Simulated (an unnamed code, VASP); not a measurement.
# HfO2 in two plane-wave programs

Wanted: the spread between two codes on one cell, functional and k mesh. The cell is taken from a series of runs on this material, whose earlier steps may have relaxed, scaled, displaced or heated it; both programs get it as it stands.

Program: the unnamed code. Level of theory: plane waves, with VASP 6.6.1 beside it; PBEsol. Results are calculated unless marked as measured.

## Step 1: Starting point

The structure is cubic, space group Fm-3m (No. 225). Conventional cell: a = 4.870 Å, b = 4.870 Å, c = 4.870 Å, α = 90.00°, β = 90.00°, γ = 90.00°. O has 4 Hf at 2.11 Å nearest. Nearest to Hf lie 8 O at 2.11 Å. Farther neighbours and most contacts between anions are not listed.

As a file:

```cif
data_structure
_symmetry_space_group_name_H-M 'P 1'
_symmetry_Int_Tables_number 1
_cell_length_a 3.4439
_cell_length_b 3.4439
_cell_length_c 3.4439
_cell_angle_alpha 60.000
_cell_angle_beta 60.000
_cell_angle_gamma 60.000
_cell_volume 28.88
loop_
_atom_site_label
_atom_site_type_symbol
_atom_site_fract_x
_atom_site_fract_y
_atom_site_fract_z
_atom_site_occupancy
O1 O 0.25000 0.25000 0.25000 1
O2 O 0.75000 0.75000 0.75000 1
Hf3 Hf 0.00000 0.00000 0.00000 1
```

## Step 2: unnamed code: zone-centre phonons, PBEsol, pair 1

The unnamed code runs on its PAW soft_1 files.

Second derivatives magnify differences that forces hide, and they need a tight electronic threshold.

File input.yaml:

```yaml
crystal:
  lattice:
    - [0.0, 2.4352098971, 2.4352098971]
    - [2.4352098971, 0.0, 2.4352098971]
    - [2.4352098971, 2.4352098971, 0.0]
  atoms:
    - { symbol: O, position: [0.25, 0.25, 0.25] }
    - { symbol: O, position: [0.75, 0.75, 0.75] }
    - { symbol: Hf, position: [0.0, 0.0, 0.0] }
kpoints:
  mp_grid: { grid: [8, 8, 8] }
hamiltonian:
  xc: pbesol
  pseudopotentials: { kind: paw, paw: { folder: soft_1 }, xc_functional: pbe }
scf:
  occupations: { method: fixed }
output:
  eigenvalues: true
phonons:
  method: dfpt
  dielectric: true
  rigid_motions: translations
```

Started as:

```bash
> dft run input.yaml --threads 4 --pin off --max-ram 10240MiB --backend cpu --events-out ev --progress --plain --runs-dir out
```

Numbers of over 12 decimals in the logs are rounded to 6 here.

Log:

```text
Engine: dft, x86_64-unknown-linux-gnu
Pseudopotentials: kind: paw
Pseudopotential: O, paw, valence charge 6, recommended cutoff 420 eV (normal), soft_1/O.paw
Pseudopotential: Hf, paw, valence charge 26, recommended cutoff 420 eV (normal), soft_1/Hf.paw
Functional definition: PBEsol
  exchange = pbesol_x
  correlation = pbesol_c
Crystal: 3 atoms, lattice volume = 28.883 Å³
Basis set: ecut = 420 eV, 537 PW (Γ), exchange–correlation on 48×48×48 points (8 copies of the dense FFT grid, shifted against one another)
Bands: 23, of which v1, the nominal top of the filled ones, is band 19 counted from 1 (18 counted from 0)
Symmetry: 48 space group operations
k-points: 95 of 512 (irreducible under 4 space group operations, time reversal used)
Non-local potential: O, projectors of the file, l = 0: 2, l = 1: 2, l = 2: 1
Non-local potential: Hf, projectors of the file, l = 0: 3, l = 1: 2, l = 2: 2, l = 3: 3
PAW form: soft (Blöchl's): semilocal exchange-correlation on the pseudo side does not see the compensation charge
PAW frozen core: O, regenerated for the run's functional, and the local potential with it (the file was generated under x = pbe(κ = 0.804, μ = 0.219515), c = pbe(β = 0.066725))
PAW frozen core: Hf, regenerated for the run's functional, and the local potential with it (the file was generated under x = pbe(κ = 0.804, μ = 0.219515), c = pbe(β = 0.066725))
PAW one-centre angular grid: O, 110 points (default); XC on 64 Gauss nodes
PAW one-centre angular grid: Hf, 590 points (default); XC on 64 Gauss nodes
Initial density: superposition of atomic densities (chi_scale 0.1, normalization cell, long waves kept (reshape's long-wave potential 0.00 eV rms))
Initial wavefunctions: pseudopotential atomic-orbital guess
Functional: x = pbesol(κ = 0.804, μ = 0.123457), c = pbesol(β = 0.046)
SCF iter   1: F=—  HF=-16726.164681 eV  |F-HF|=—  |Δ(HF+E_count)|=         —  Δρ=9.28e-2  dr2=1.93e0  ethr=3.10e-3  ⟨swp⟩=4.0  Hψ=7399  notcnv=0  defer=162
preconditioner: auto → none  [insulator: Δε(μ)=3.449 eV  Ē_g=19.875 eV  n_scr=14 (ndim 8)  ℏωp=41.5 eV  f_vac=0.000  ε∞_Penn≈5.4]
SCF iter   2: F=—  HF=-16725.582537 eV  |F-HF|=—  |Δ(HF+E_count)|=   5.82e-1  Δρ=3.30e-2  dr2=2.24e-1  ethr=3.10e-3  ⟨swp⟩=2.1  Hψ=5085  notcnv=0  defer=159
SCF iter   3: F=—  HF=-16725.544371 eV  |F-HF|=—  |Δ(HF+E_count)|=   3.82e-2  Δρ=2.30e-2  dr2=8.06e-2  ethr=5.91e-4  ⟨swp⟩=2.1  Hψ=3849  notcnv=0  defer=190
SCF iter   4: F=—  HF=-16725.529891 eV  |F-HF|=—  |Δ(HF+E_count)|=   1.45e-2  Δρ=5.46e-3  dr2=4.71e-3  ethr=2.12e-4  ⟨swp⟩=2.1  Hψ=4219  notcnv=0  defer=190
SCF iter   5: F=—  HF=-16725.532175 eV  |F-HF|=—  |Δ(HF+E_count)|=   2.28e-3  Δρ=2.76e-3  dr2=7.13e-4  ethr=1.24e-5  ⟨swp⟩=2.3  Hψ=4428  notcnv=0  defer=190
SCF iter   6: F=—  HF=-16725.532475 eV  |F-HF|=—  |Δ(HF+E_count)|=   3.01e-4  Δρ=5.16e-4  dr2=2.52e-5  ethr=1.88e-6  ⟨swp⟩=2.9  Hψ=3747  notcnv=0  defer=175
SCF iter   7: F=—  HF=-16725.532496 eV  |F-HF|=—  |Δ(HF+E_count)|=   2.09e-5  Δρ=5.40e-5  dr2=2.79e-7  ethr=6.63e-8  ⟨swp⟩=2.0  Hψ=2828  notcnv=0  defer=10
SCF iter   8: F=—  HF=-16725.532495 eV  |F-HF|=—  |Δ(HF+E_count)|=   1.00e-6  Δρ=4.37e-6  dr2=1.36e-9  ethr=7.35e-10  ⟨swp⟩=2.1  Hψ=4022  notcnv=0  defer=4
SCF iter   9: F=-16725.532495 eV  HF=-16725.532495 eV  |F-HF|=2.55e-11  |Δ(HF+E_count)|=  8.62e-10  Δρ=1.94e-7  dr2=4.47e-12  ethr=1.00e-12  ⟨swp⟩=8.6  Hψ=14954  notcnv=0
SCF 1 converged in 9 iterations: F = -16725.532495 eV  dr2 = 4.47e-12
  greatest PAW one-centre occupation: 0.999 electrons in one spin orbital (limit 2), on the Hf atom at site 2 (counted from 0), in its partial waves of l = 3
DFPT response loops at Γ: preconditioner auto → none (the input reference at scf.mixing.eps_inf says where Resta's filter doesn't serve); β = 0.50; Broyden in place of MSR1
SCF converged after 9 iterations
Free energy (F): -16725.532495 eV
Harris-Foulkes:  -16725.532495 eV  (|F-HF|=2.55e-11)
Internal energy: -16725.532495 eV  (E = F + TS)
E sigma→0 (E₀):  -16725.532495 eV
Fermi energy:    17.127770 eV
--- Per-component energies (eV) ---
  E_band       = 100.315222
  E_kinetic    = 753.587530
  E_local      = -6623.701030  (includes V_loc(G=0)·N_el)
  E_nonlocal   = 178.851147
  E_hartree    = 3195.199716
  E_xc         = -409.026638
  E_vxc        = -440.231978  (∫ρ·V_xc dr)
  E_paw        = -7896.326852  (= ΣΔE_a)
  E_vpaw       = -158.591532  (= ΣTr[D̂ρ^β])
  E_aug_tail   = 0.001559  (compensation charges beyond the density's cutoff)
  E_ewald      = -5925.439559
  E_core_change = 1.321632  (= ΣΔE_core)
  E_smearing   = -0.000000  (= −TS)
  E_closure    = 0.000000  (closes the sum)
  Σ components = -16725.532495   (vs F -16725.532495, Δ=0.00e0)
--- Band table (eV; the first three rows and the last of 95) ---
  k-point 0: bands = [... 15 lower, 10.8417, 16.4363, 16.4363, 16.4363, 21.1152, 21.1152, 23.6365, 29.0918]
  k-point 1: bands = [... 15 lower, 11.4136, 15.9609, 16.0845, 16.0845, 21.4980, 21.4980, 24.2300, 28.1569]
  k-point 2: bands = [... 15 lower, 12.6570, 14.9953, 15.4878, 15.4878, 22.0542, 22.0542, 24.7103, 27.5478]
  k-point 94: bands = [... 15 lower, 14.2282, 14.2282, 15.4296, 16.8765, 22.2671, 22.7183, 25.2245, 25.2245]
--- Phonons (Γ-DFPT): 2 representative perturbations + reference, on 95 of 512 k-points (Σ response iterations 9) ---
  k mesh reduced under 4 symmetry operations, with k and −k counted as one. Each operation leaves every solved perturbation unchanged. A smaller set is not considered because the run solves the response to a homogeneous field
  ASR residual: 3.707e-5 → 0.000e0 eV/Å²; symmetrization residual: 2.739e-7 eV/Å²
  ASR residual per site (eV/Å²): 3.71e-5 3.71e-5 2.99e-5
  Γ frequencies (cm⁻¹): 0.00 0.00 0.00 339.31 339.31 339.31 677.75 677.75 677.75
  ε∞ (high-frequency dielectric tensor):
        5.373684    -0.000000     0.000000
        0.000000     5.373684     0.000000
        0.000000     0.000000     5.373684
  ε⁰ (static dielectric tensor: ions relaxed, cell fixed):
       22.611100    -0.000000     0.000000
       -0.000000    22.611100    -0.000000
        0.000000    -0.000000    22.611100
  ε⁰ − ε∞ (ionic part):
       17.237416    -0.000000     0.000000
       -0.000000    17.237416    -0.000000
        0.000000    -0.000000    17.237416
  softest optical mode at Γ: 339.31 cm⁻¹; the repairs (sum rule, projections) moved no ω² at Γ by more than (0.82 cm⁻¹)²
  Born effective charges Z* (e; rows j = field, columns β = displacement):
    site 0:
        -2.81107    0.00000   -0.00000
        -0.00000   -2.81107   -0.00000
         0.00000    0.00000   -2.81107
    site 1:
        -2.81107    0.00000   -0.00000
        -0.00000   -2.81107    0.00000
        -0.00000    0.00000   -2.81107
    site 2:
         5.62214   -0.00000    0.00000
         0.00000    5.62214    0.00000
        -0.00000   -0.00000    5.62214
  Z* charge neutrality: 2.159e-6 e pre-enforcement
  k-mesh period / interband length: 27.6 Å / 1.35 Å = 20.48 at k = (0.0000, 0.0000, 0.0000), direct gap 4.679 eV — 14 or more, which is no proof of convergence
  optical modes at Γ without the LO–TO term, one row a degenerate level:
      ω (cm⁻¹)  modes    IR ((D/Å)²/amu)
        339.31      3            80.6266
        677.75      3             0.0000
  optical modes at Γ + LO–TO along q̂ = [1.0000, 0.0000, 0.0000]:
      ω (cm⁻¹)  modes    IR ((D/Å)²/amu)
        339.31      2            53.7511
        677.75      3             0.0000
        696.03      1            26.8755
  optical modes at Γ + LO–TO along q̂ = [0.0000, 1.0000, 0.0000]:
      ω (cm⁻¹)  modes    IR ((D/Å)²/amu)
        339.31      2            53.7511
        677.75      3             0.0000
        696.03      1            26.8755
  optical modes at Γ + LO–TO along q̂ = [0.0000, 0.0000, 1.0000]:
      ω (cm⁻¹)  modes    IR ((D/Å)²/amu)
        339.31      2            53.7511
        677.75      3             0.0000
        696.03      1            26.8755
```

Wall time 9.6 s (4 threads of AMD EPYC 7B13 (Zen 3), shared host); peak memory 0.6 GiB.

The column dr2 measures how far the density is from self-consistency, as an energy; F and HF (Harris–Foulkes) agree once it is small.

(Part 1 of 3 ends here.)

[Lines on the potential files, build, host, timing and source positions are cut from VASP's logs without a mark.]

[Logs are printed without paths, hosts, clocks, repeated set-up lines and the standing remarks that a program may print on its own settings, such as how far it seeks lower states.]

[Hosts, paths, dates, database ids (printed as entryN), source tags and the programs' standing remarks are cut or masked in the printed files.]

[VASP runs that did not converge can be left out without a line of their own.]
